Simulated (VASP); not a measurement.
# Interstitial C in a supercell of ZrN, part 6 of 6

Wanted: what interstitial C costs in ZrN and how the lattice relaxes round it. The start is a cell from a database of measured crystal structures.

VASP 6.6.1, plane waves and PAW; the level of theory is named at each step.

So far. Step 7 (The defect cell): The run ended after 12 ionic steps, 2.159 eV below its first step, once the forces on the free atoms met EDIFFG = -0.03. Step 7 (The defect cell): After the relaxation C lies 0.05 Å from the centre of its site, and its nearest atoms are 4 Zr and 4 N at 2.02 to 2.25 Å.

The database entry behind the starting cell differs from later determinations by our own check (an axis about 0.5 % long against later determinations), so it need not match the best structure at ambient conditions.

**9. Defect, other settings**

This step: PBE; plane waves and PAW (Zr_sv, N, C) (VASP 6.6.1).

The run is repeated with some settings moved, to see what they change.

File INCAR:

```
SYSTEM = Zr12CN12
PREC = High
ENCUT = 250
EDIFF = 1E-05
NELM = 120
ISMEAR = 1
SIGMA = 0.2
LREAL = Auto
ALGO = Fast
GGA = PE
LORBIT = 11
LWAVE = .FALSE.
LCHARG = .FALSE.
KPAR = 4
ISYM = 0
```

File POSCAR:

```
Zr12CN12
1.0
    0.0000000000      4.5973872542      4.5973872542
    4.5973872542      0.0000000000      4.5973872542
    6.8960808813      6.8960808813      0.0000000000
Zr N C
12 12 1
Direct
    0.2529282293      0.2529282293      0.1682664170
    0.2486182138      0.2486182138      0.5025198399
    0.2504607530      0.2504607530      0.8321205471
    0.2530715661      0.7403433155      0.1690527984
    0.2525519205      0.7488492357      0.4993312613
    0.2494590190      0.7513247956      0.8326992164
    0.7403433155      0.2530715661      0.1690527984
    0.7488492357      0.2525519205      0.4993312613
    0.7513247956      0.2494590190      0.8326992164
    0.7509562720      0.7509562720      0.1644885975
    0.7490311654      0.7490311654      0.4999272366
    0.7518959681      0.7518959681      0.8315436609
    0.9877665141      0.9877665141      0.9859730557
    0.9812450458      0.9812450458      0.3706381722
    0.0009763335      0.0009763335      0.6644317603
    0.9883495412      0.5457706569      0.9860787806
    0.9987212332      0.4985030779      0.3354719466
    0.0015188807      0.5000407091      0.6654156423
    0.5457706569      0.9883495412      0.9860787806
    0.4985030779      0.9987212332      0.3354719466
    0.5000407091      0.0015188807      0.6654156423
    0.5023477419      0.5023477419      0.9955865279
    0.4992153375      0.4992153375      0.3353255930
    0.4997001417      0.4997001417      0.6668480168
    0.1213543324      0.1213543324      0.0895646139
```

File KPOINTS:

```
Automatic mesh
0
Monkhorst-Pack
4 4 3
0 0 0
```

PAW data sets: Zr_sv, N and C (PBE family, release 64).

Started as:

```
> mpirun -np 4 vasp_std
```

The log of the run:

```text
[... set-up lines as in an earlier step ...]
 entering main loop
       N       E                     dE             d eps       ncg     rms          rms(c)
DAV:   1     0.135444744988E+04    0.13544E+04   -0.74445E+04  5952   0.101E+03
DAV:   2    -0.138866591156E+03   -0.14933E+04   -0.14404E+04  7056   0.365E+02
DAV:   3    -0.275091071438E+03   -0.13622E+03   -0.13471E+03  8408   0.912E+01
DAV:   4    -0.285825868094E+03   -0.10735E+02   -0.10717E+02  9016   0.228E+01
DAV:   5    -0.286294556358E+03   -0.46869E+00   -0.46854E+00  8184   0.416E+00    0.841E+01
RMM:   6    -0.247705214940E+03    0.38589E+02   -0.17292E+02  6963   0.264E+01    0.377E+01
RMM:   7    -0.249940019345E+03   -0.22348E+01   -0.35154E+01  9063   0.108E+01    0.188E+01
RMM:   8    -0.248257766049E+03    0.16823E+01   -0.86953E+00  8877   0.544E+00    0.645E+00
RMM:   9    -0.248389460139E+03   -0.13169E+00   -0.24816E+00  9449   0.301E+00    0.193E+00
RMM:  10    -0.248390990289E+03   -0.15302E-02   -0.94378E-01 10037   0.169E+00    0.106E+00
RMM:  11    -0.248423050216E+03   -0.32060E-01   -0.36092E-01 10338   0.105E+00    0.639E-01
RMM:  12    -0.248428222888E+03   -0.51727E-02   -0.15693E-01 10661   0.721E-01    0.383E-01
WARNING in EDDRMM: call to ZHEGV failed, returncode =   6  3     49
RMM:  13    -0.248431160849E+03   -0.29380E-02   -0.48777E-02 11568   0.385E-01    0.193E-01
RMM:  14    -0.248432318428E+03   -0.11576E-02   -0.25545E-02 11406   0.259E-01    0.101E-01
WARNING in EDDRMM: call to ZHEGV failed, returncode =   6  3     42
WARNING in EDDRMM: call to ZHEGV failed, returncode =   6  3     18
RMM:  15    -0.248433103571E+03   -0.78514E-03   -0.85703E-03 11345   0.157E-01    0.566E-02
RMM:  16    -0.248433437070E+03   -0.33350E-03   -0.32479E-03 11561   0.101E-01    0.794E-02
RMM:  17    -0.248433546214E+03   -0.10914E-03   -0.15735E-03 10957   0.791E-02    0.575E-02
WARNING in EDDRMM: call to ZHEGV failed, returncode =   8  4     49
RMM:  18    -0.248433599820E+03   -0.53606E-04   -0.69985E-04 10860   0.496E-02    0.222E-02
WARNING in EDDRMM: call to ZHEGV failed, returncode =   8  4     49
RMM:  19    -0.248433632860E+03   -0.33040E-04   -0.33291E-04 10375   0.336E-02    0.142E-02
RMM:  20    -0.248433645055E+03   -0.12195E-04   -0.13313E-04  8984   0.228E-02    0.216E-02
WARNING in EDDRMM: call to ZHEGV failed, returncode =   8  4     24
WARNING in EDDRMM: call to ZHEGV failed, returncode =   8  4     47
WARNING in EDDRMM: call to ZHEGV failed, returncode =   6  3     40
RMM:  21    -0.248433652127E+03   -0.70720E-05   -0.77707E-05  7143   0.172E-02
   1 F= -.24843365E+03 E0= -.24843074E+03  d E =-.874643E-02
```

It took 7.5 min on 4 MPI ranks of Intel Xeon Platinum 8488C (Sapphire Rapids), shared host; peak memory 1.5 GiB; 30 min of CPU time.

Parts of OUTCAR (step 9):

```text
   k-points           NKPTS =     24   k-points in BZ     NKDIM =     24   number of bands    NBANDS=    124

   ENCUT  =  250.0 eV  18.37 Ry    4.29 a.u.   8.38  8.38 12.57*2*pi/ulx,y,z

   NELECT =     208.0000    total number of electrons

 E-fermi :  12.0660

 k-point     1 :       0.1250    0.1250    0.0000
  band No.  band energies     occupation
    ...
    101      10.3828      2.00000
    102      10.6391      2.00000
    103      11.1821      2.00000
    104      11.3597      2.00001
    105      12.0318      1.28413
    106      12.6601     -0.00022
    107      12.7117     -0.00005
    108      12.7209     -0.00004
    109      13.0492     -0.00000
    110      13.5212     -0.00000
    ...

  Total      -45.5970066    -45.5969694    -46.7260057      0.0413693     -0.2334928     -0.2333332
  in kB     -250.6065387   -250.6063338   -256.8116511      0.2273708     -1.2833038     -1.2824269
  external PRESSURE =    -252.6748412 kB  Pullay stress =       0.0000000 kB

 POSITION                                       TOTAL-FORCE (eV/Angst)
 -----------------------------------------------------------------------------------
      2.32319      2.32319      2.32562         0.155603      0.155622      0.021881
      4.60841      4.60841      2.28599         0.015157      0.015134      0.010854
      6.88984      6.88984      2.30293        -0.107405     -0.107390      0.146648
      4.56945      2.32927      4.56711        -0.092564      0.133995     -0.095140
      6.88618      4.60451      4.60383         0.061960      0.069773     -0.059822
      9.19649      6.88922      4.60099        -0.063135     -0.121192      0.070094
      2.32927      4.56945      4.56711         0.134012     -0.092593     -0.095124
      4.60451      6.88618      4.60383         0.069768      0.061895     -0.059815
      6.88922      9.19649      4.60099        -0.121230     -0.063147      0.070120
      4.58676      4.58676      6.90487         0.000059      0.000037      0.013205
      6.89112      6.89112      6.88717         0.054054      0.054076     -0.123026
      9.19115      9.19115      6.91351        -0.045514     -0.045519      0.119330
     11.34050     11.34050      9.08229        -0.139051     -0.139046     -0.136779
      7.06711      7.06711      9.02233         0.076644      0.076635     -0.002267
      4.58646      4.58646      0.00898        -0.000014     -0.000017     -0.065820
      9.30920     11.34390      7.05294         0.186746     -0.080912      0.058217
      4.60525      6.90495      6.88332        -0.051786     -0.054074      0.064372
      6.88764      4.59574      2.30586         0.038083     -0.014299      0.033598
     11.34390      9.30920      7.05294        -0.080918      0.186761      0.058254
      6.90495      4.60525      6.88332        -0.054071     -0.051779      0.064384
      4.59574      6.88764      2.30586        -0.014332      0.038097      0.033622
      9.17513      9.17513      4.61897         0.013490      0.013441     -0.097628
      4.60752      4.60752      4.59017         0.008806      0.008763     -0.021115
      6.89595      6.89595      4.59463        -0.018300     -0.018270     -0.013547
      1.17556      1.17556      1.11583        -0.026060     -0.025990      0.005504
 -----------------------------------------------------------------------------------
    total drift:                               -0.000404     -0.000345      0.003862

  FREE ENERGIE OF THE ION-ELECTRON SYSTEM (eV)
  ---------------------------------------------------
  free  energy   TOTEN  =      -248.4336521271 eV

  energy  without entropy=     -248.4249056934  energy(sigma->0) =     -248.43073665

[... 12 further parts left out ...]
```

Settings moved on purpose: ENCUT = 250 and PREC = High. The run ended without an error; the comparison shows what it cost.

This is a single point on the relaxed geometry, 36.7 meV an atom from the last step of the relaxation.

**10. What came out**

```json
{
 "formation energy at charge 0": "6.031 eV",
 "host formation enthalpy": "-1.77 eV/atom"
}
```

In words: Interstitial C costs 6.03 eV at the one site run, which need not be the lowest, with every exchanged atom at the energy of its element. After the relaxation C lies 0.05 Å from the centre of its site, and its nearest atoms are 4 Zr and 4 N at 2.02 to 2.25 Å. With metallic smearing the value can move by tenths of an eV with the k mesh. Carbon counts from diamond, not from graphite, the stable form. The supercell of 24 atoms is small, so interactions between images remain.

[Lines on the potential files, build, host, timing and source positions are cut from VASP's logs without a mark.]

[Logs are printed without paths, hosts, clocks, repeated set-up lines and the standing remarks that a program may print on its own settings, such as how far it seeks lower states.]

[Hosts, paths, dates, database ids (printed as entryN), source tags and the programs' standing remarks are cut or masked in the printed files.]

[In band tables of VASP the shares of atoms and orbitals are scaled to a sum of 1 inside the atoms' spheres.]

[Runs that stopped without an error message from VASP are left out.]
